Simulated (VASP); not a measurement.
# ZrVSi (P4/nmm) in VASP: single point with r2SCAN

Aim: the single point of ZrVSi with r2SCAN.

Everything below comes from runs of VASP 6.6.1. Logs are shortened: lines on timing, memory, paths and dates and some standing lists are left out, and cuts for length are marked.

## Step 1: The cell of the first run

The structure is tetragonal, space group P4/nmm (No. 129). The conventional cell has a = 3.725 Å, b = 3.725 Å, c = 7.270 Å, α = 90.00°, β = 90.00°, γ = 90.00°. Within 3.5 Å of V (site symmetry -4m2) lie 4 Si at 2.63 Å and 4 V at 2.63 Å and 4 Zr at 3.21 Å. Zr (site symmetry 4mm) has 5 Si at 2.74 to 2.80 Å and 4 V at 3.21 Å and 4 Zr at 3.33 Å within 3.6 Å. Within 3.5 Å of Si (site symmetry 4mm) lie 4 V at 2.63 Å and 5 Zr at 2.74 to 2.80 Å.

## Step 2: Single point, r2SCAN

The input, POSCAR:

```
ZrVSi
1.0
    3.7247940000      0.0000000000      0.0000000000
    0.0000000000      3.7247940000      0.0000000000
    0.0000000000      0.0000000000      7.2701530000
V Zr Si
2 2 2
Direct
    0.0000000000      0.0000000000      0.0000000000
    0.5000000000      0.5000000000      0.0000000000
    0.5000000000      0.0000000000      0.6400000000
    0.0000000000      0.5000000000      0.3600000000
    0.5000000000      0.0000000000      0.2550000000
    0.0000000000      0.5000000000      0.7450000000
```

The input, INCAR.step1:

```
SYSTEM = ZrVSi
ALGO     = Normal         ! electronic algorithm
EDIFF    = 1E-4           ! SCF threshold, eV
ENCUT    = 520            ! plane-wave cutoff, eV
GGA      = PE             ! functional
ISMEAR   = 0              ! smearing method
LASPH    = .True.         ! aspherical terms in the spheres
LCHARG   = .False.        ! write CHGCAR
LREAL    = .False.        ! projectors in reciprocal space
LWAVE    = .True.         ! write WAVECAR
NBANDS   = 38             ! bands
NELM     = 80             ! most SCF steps
PREC     = Accurate       ! precision mode
SIGMA    = 0.0954         ! smearing width, eV
```

The input, INCAR.step2:

```
SYSTEM = ZrVSi
ALGO     = Normal         ! electronic algorithm
EDIFF    = 1E-6           ! SCF threshold, eV
ENCUT    = 520            ! plane-wave cutoff, eV
ISIF     = 2              ! what is computed and relaxed
ISMEAR   = 0              ! smearing method
ISTART   = 1            
LASPH    = .True.         ! aspherical terms in the spheres
LCHARG   = .True.         ! write CHGCAR
LELF     = .True.         ! ELF
LMIXTAU  = .True.       
LREAL    = .False.        ! projectors in reciprocal space
LVHAR    = .True.       
LWAVE    = .False.        ! write WAVECAR
METAGGA  = R2SCAN         ! meta-GGA
NBANDS   = 38             ! bands
NELM     = 80             ! most SCF steps
PREC     = Accurate       ! precision mode
SIGMA    = 0.0954         ! smearing width, eV
```

The input, KPOINTS:

```
k-points
0
Gamma
  9 9 5
  0 0 0
```

Potentials or basis: VASP PAW PBE potentials, release 64 (V_sv, Zr_sv, Si).

The run is started by

```bash
$ cat potpaw_PBE.64/V_sv/POTCAR potpaw_PBE.64/Zr_sv/POTCAR potpaw_PBE.64/Si/POTCAR > POTCAR
$ cp INCAR.step1 INCAR
$ mpirun -np 1 vasp_std > vasp.out
$ cp INCAR.step2 INCAR
$ mpirun -np 1 vasp_std > vasp.out
```

OUTCAR:

```text
SYSTEM = ZrVSi
   EDIFF = 1E-6
   ENCUT = 520
   ISIF = 2
   ISMEAR = 0
   ISTART = 1
   LASPH = .True.
   LREAL = .False.
   METAGGA = R2SCAN
   NELM = 80
   PREC = Accurate

 ion  position               nearest neighbor table
   1  0.000  0.000  0.000-   5 2.63   6 2.63   6 2.63   5 2.63   2 2.63   2 2.63   2 2.63   2 2.63
                             3 3.21   3 3.21   4 3.21   4 3.21
   2  0.500  0.500  0.000-   5 2.63   6 2.63   5 2.63   6 2.63   1 2.63   1 2.63   1 2.63   1 2.63
                             3 3.21   4 3.21   3 3.21   4 3.21
   3  0.500  0.000  0.640-   6 2.74   6 2.74   6 2.74   6 2.74   5 2.80   1 3.21   1 3.21   2 3.21
                             2 3.21   4 3.33   4 3.33   4 3.33   4 3.33
   4  0.000  0.500  0.360-   5 2.74   5 2.74   5 2.74   5 2.74   6 2.80   1 3.21   2 3.21   2 3.21
                             1 3.21   3 3.33   3 3.33   3 3.33   3 3.33
   5  0.500  0.000  0.255-   1 2.63   2 2.63   2 2.63   1 2.63   4 2.74   4 2.74   4 2.74   4 2.74
                             3 2.80
   6  0.000  0.500  0.745-   1 2.63   2 2.63   1 2.63   2 2.63   3 2.74   3 2.74   3 2.74   3 2.74
                             4 2.80

  LATTYP: Found a simple tetragonal cell.
 ALAT       =     3.7247940000
 C/A-ratio  =     1.9518268661

  Lattice vectors:

 A1 = (   3.7247940000,   0.0000000000,   0.0000000000)
 A2 = (   0.0000000000,   3.7247940000,   0.0000000000)
 A3 = (   0.0000000000,   0.0000000000,   7.2701530000)

Analysis of symmetry for initial positions (statically):
=====================================================================
 Subroutine PRICEL returns:
 Original cell was already a primitive cell.

 Routine SETGRP: Setting up the symmetry group for a
 simple tetragonal supercell.

 Subroutine GETGRP returns: Found 16 space group operations
 (whereof  8 operations were pure point group operations)
 out of a pool of 16 trial point group operations.

The static configuration has the point symmetry D_2d.
 The point group associated with its full space group is D_4h.

Analysis of symmetry for dynamics (positions and initial velocities):
=====================================================================
 Subroutine PRICEL returns:
 Original cell was already a primitive cell.

 Routine SETGRP: Setting up the symmetry group for a
 simple tetragonal supercell.

 Subroutine GETGRP returns: Found 16 space group operations
 (whereof  8 operations were pure point group operations)
 out of a pool of 16 trial point group operations.

The dynamic configuration has the point symmetry D_2d.
 The point group associated with its full space group is D_4h.

 Subroutine INISYM returns: Found 16 space group operations
 (whereof  8 operations are pure point group operations),
 and found     1 'primitive' translations

----------------------------------------------------------------------------------------

                                     Primitive cell

  volume of cell :     100.8668

  direct lattice vectors                    reciprocal lattice vectors
     3.724794000  0.000000000  0.000000000     0.268471223  0.000000000  0.000000000
     0.000000000  3.724794000  0.000000000     0.000000000  0.268471223  0.000000000
     0.000000000  0.000000000  7.270153000     0.000000000  0.000000000  0.137548687

  length of vectors
     3.724794000  3.724794000  7.270153000     0.268471223  0.268471223  0.137548687

  position of ions in fractional coordinates (direct lattice)
     0.000000000  0.000000000  0.000000000
     0.500000000  0.500000000  0.000000000
     0.500000000  0.000000000  0.640000000
     0.000000000  0.500000000  0.360000000
     0.500000000  0.000000000  0.255000000
     0.000000000  0.500000000  0.745000000

  ion indices of the primitive-cell ions
   primitive index   ion index
                 1           1
                 2           2
                 3           3
                 4           4
                 5           5
                 6           6

----------------------------------------------------------------------------------------

 KPOINTS: k-points

Automatic generation of k-mesh.
 Grid dimensions read from file:
 generate k-points for:    9    9    5

 Generating k-lattice:

  Cartesian coordinates                     Fractional coordinates (reciprocal lattice)
     0.029830136  0.000000000  0.000000000     0.111111111  0.000000000  0.000000000
     0.000000000  0.029830136  0.000000000     0.000000000  0.111111111  0.000000000
     0.000000000  0.000000000  0.027509737     0.000000000  0.000000000  0.200000000

  Length of vectors
     0.029830136  0.029830136  0.027509737

  Shift w.r.t. Gamma in fractional coordinates (k-lattice)
     0.000000000  0.000000000  0.000000000

 Subroutine IBZKPT returns following result:
 ===========================================

 Found     45 irreducible k-points:

 Following reciprocal coordinates:
            Coordinates               Weight
  0.000000  0.000000  0.000000      1.000000
  0.111111  0.000000  0.000000      4.000000
  0.222222  0.000000  0.000000      4.000000
  0.333333  0.000000  0.000000      4.000000
  0.444444  0.000000  0.000000      4.000000
  0.111111  0.111111  0.000000      4.000000
[... 16 lines left out ...]
  0.333333  0.111111  0.200000     16.000000
  0.444444  0.111111  0.200000     16.000000
 [... further k-points ...]
   k-points           NKPTS =     45   k-points in BZ     NKDIM =     45   number of bands    NBANDS=     38
   number of dos      NEDOS =    301   number of ions     NIONS =      6
   total plane-waves  NPLWV =  42336
   dimension x,y,z NGX =    28 NGY =   28 NGZ =   54
   dimension x,y,z NGXF=    56 NGYF=   56 NGZF=  108
   ions per type =               2   2   2
   NGX,Y,Z   is equivalent  to a cutoff of  12.50, 12.50, 12.35 a.u.
   NGXF,Y,Z  is equivalent  to a cutoff of  24.99, 24.99, 24.70 a.u.
 SYSTEM =  ZrVSi
   PREC   = accura    normal or accurate (medium, high low for compatibility)
   ISTART =      1    job   : 0-new  1-cont  2-samecut
   ICHARG =      0    charge: 1-file 2-atom 10-const
   ISPIN  =      1    spin polarized calculation?
   LNONCOLLINEAR =      F non collinear calculations
   LSORBIT =      F    spin-orbit coupling
   LASPH  =      T    aspherical Exc in radial PAW
   ENCUT  =  520.0 eV  38.22 Ry    6.18 a.u.   6.93  6.93 13.52*2*pi/ulx,y,z
   NELM   =     80;   NELMIN=  2; NELMDL=  0     # of ELM steps
   EDIFF  = 0.1E-05   stopping-criterion for ELM
   LREAL  =      F    real-space projection
   EDIFFG = 0.1E-04   stopping-criterion for IOM
   NSW    =      0    number of steps for IOM
   IBRION =     -1    ionic relax: 0-MD 1-quasi-New 2-CG
   NFREE  =      0    steps in history (QN), initial steepest desc. (CG)
   ISIF   =      2    stress and relaxation
   ISYM   =      2    0-nonsym 1-usesym 2-fastsym
   POTIM  = 0.5000    time-step for ionic-motion
   TEBEG  =    0.0;   TEEND  =   0.0 temperature during run
   PSTRESS=    0.0 pullay stress
   NELECT =      58.0000    total number of electrons
   NUPDOWN=      -1.0000    fix difference up-down
   EMIN   =  10.00;   EMAX   =-10.00  energy-range for DOS
   EFERMI =   0.00;   METHOD = LEGACY
   ISMEAR =     0;   SIGMA  =   0.10  broadening in eV -4-tet -1-fermi 0-gaus
   EFERMI_NEDOS =   21; number of points for ismear=-14 and -15
   IALGO  =     38    algorithm
   IMIX   =      4    mixing-type and parameters
     AMIX     =   0.40;   BMIX     =  1.00
     AMIX_MAG =   1.60;   BMIX_MAG =  1.00
  volume/ion in A,a.u.               =      16.81       113.45
  Fermi-wavevector in a.u.,A,eV,Ry     =   1.361345  2.572569 25.215129  1.853260
  Thomas-Fermi vector in A             =   2.487929
   LORBIT       =      0    0 simple, 1 ext, 2 COOP (PROOUT), +10 PAW based schemes
   METAGGA = R2SCAN    functional components
   LHFCALC =     F    Hartree Fock is set to
   AEXX    =    0.0000 exact exchange contribution
   IVDW    =     0    specifies the selected vdW correction
   LEPSILON=     F    determine dielectric tensor
   LRPA    =     F    only Hartree local field effects (RPA)
 non-spin polarized calculation
 Gauss-broadening in eV      SIGMA  =   0.10
  energy-cutoff  :      520.00
  volume of cell :      100.87
 maximum number of plane-waves:      2737
 NGX is ok and might be reduce to    28
   NGX = 13   NGY = 13   NGZ = 27

 number of electron      57.9999988 magnetization

 Free energy of the ion-electron system (eV)
  ---------------------------------------------------
  ext. energy  EPLUGINS =         0.00000000
  ---------------------------------------------------
  free energy    TOTEN  =       -96.06550690 eV

  energy without entropy =      -96.05203422  energy(sigma->0) =      -96.05877056

 E-fermi :   9.2812     XC(G=0): -12.5590

 val. band max:        9.2812052695   @ k =   0.0000   0.0000   0.0000
 cond. band min:       9.3013227800   @ k =   0.4444   0.0000   0.2000
 fundamental gap:      0.0201175105
 Fermi energy:         9.2812296417

 k-point     1 :       0.0000    0.0000    0.0000
  band No.  band energies     occupation
      1     -57.3723      2.00000
      2     -57.2237      2.00000
      3     -40.8608      2.00000
      4     -40.7953      2.00000
      5     -30.2377      2.00000
      6     -30.2377      2.00000
[... 30 lines left out ...]
     37      11.8929      0.00000
     38      11.8929      0.00000

 k-point     2 :       0.1111    0.0000    0.0000
  band No.  band energies     occupation
      1     -57.3678      2.00000
      2     -57.2282      2.00000
      3     -40.8579      2.00000
      4     -40.7963      2.00000
      5     -30.2253      2.00000
      6     -30.2233      2.00000
[... 30 lines left out ...]
     37      11.9348      0.00000
     38      12.1702      0.00000
[... 859 lines left out ...]
     37      12.1828      0.00000
     38      12.4212      0.00000

 k-point    24 :       0.4444    0.1111    0.2000
  band No.  band energies     occupation
      1     -57.3096      2.00000
      2     -57.2853      2.00000
      3     -40.8242      2.00000
      4     -40.8134      2.00000
      5     -30.1485      2.00000
      6     -30.0751      2.00000
[... 30 lines left out ...]
     37      12.3650      0.00000
     38      12.6625      0.00000

 [... further k-points ...]

------------------------ aborting loop because EDIFF is reached ----------------------------------------

  FORCE on cell =-STRESS in cart. coord.  units (eV):
  Direction    XX          YY          ZZ          XY          YZ          ZX
  --------------------------------------------------------------------------------------
  -------------------------------------------------------------------------------------
  Total       -3.3686583     -3.3686583     -2.6105152      0.0000000      0.0000000      0.0000000
  in kB      -53.5080932    -53.5080932    -41.4656758      0.0000000      0.0000000      0.0000000
  external PRESSURE =     -49.4939541 kB  Pullay stress =       0.0000000 kB

 VOLUME and BASIS-vectors are now :
 -----------------------------------------------------------------------------
  energy-cutoff  :      520.00
  volume of cell :      100.87
      direct lattice vectors                 reciprocal lattice vectors
     3.724794000  0.000000000  0.000000000     0.268471223  0.000000000  0.000000000
     0.000000000  3.724794000  0.000000000     0.000000000  0.268471223  0.000000000
     0.000000000  0.000000000  7.270153000     0.000000000  0.000000000  0.137548687

 POSITION                                       TOTAL-FORCE (eV/Angst)
 -----------------------------------------------------------------------------------
      0.00000      0.00000      0.00000         0.000000     -0.000000     -0.000000
      1.86240      1.86240      0.00000        -0.000000      0.000000     -0.000000
      1.86240      0.00000      4.65290         0.000000      0.000000      0.298824
      0.00000      1.86240      2.61726         0.000000     -0.000000     -0.298824
      1.86240      0.00000      1.85389         0.000000     -0.000000     -0.937540
      0.00000      1.86240      5.41626         0.000000     -0.000000      0.937540
 -----------------------------------------------------------------------------------
    total drift:                                0.000000      0.000000      0.000000

  FREE ENERGIE OF THE ION-ELECTRON SYSTEM (eV)
  ---------------------------------------------------
  free  energy   TOTEN  =       -96.0655068989 eV

  energy  without entropy=      -96.0520342156  energy(sigma->0) =      -96.05877056
```

Wall time 8.5 min (1 thread of Intel Xeon Platinum 8259CL at 2.50GHz (Skylake/Cascade Lake), shared host); peak memory 0.31 GiB.

What came out:

* Free energy: -96.0655 eV
* Pressure: -4.9 GPa
* Largest force: 0.938 eV/Å
* Band gap on the k mesh: zero (band 29 reaches 9.87 eV, above the bottom of band 30 at 8.46 eV)

Forces on the atoms (eV/Å):
```
V    0.000  0.000  0.000
V    0.000  0.000  0.000
Zr   0.000  0.000  0.299
Zr   0.000  0.000 -0.299
Si   0.000  0.000 -0.938
Si   0.000  0.000  0.938
```

Stress tensor (GPa, compression positive):
```
-5.35  0.00  0.00
 0.00 -5.35  0.00
 0.00  0.00 -4.15
```

Caveat: the PAW data sets were made with another functional, which shifts forces and pressure a little.
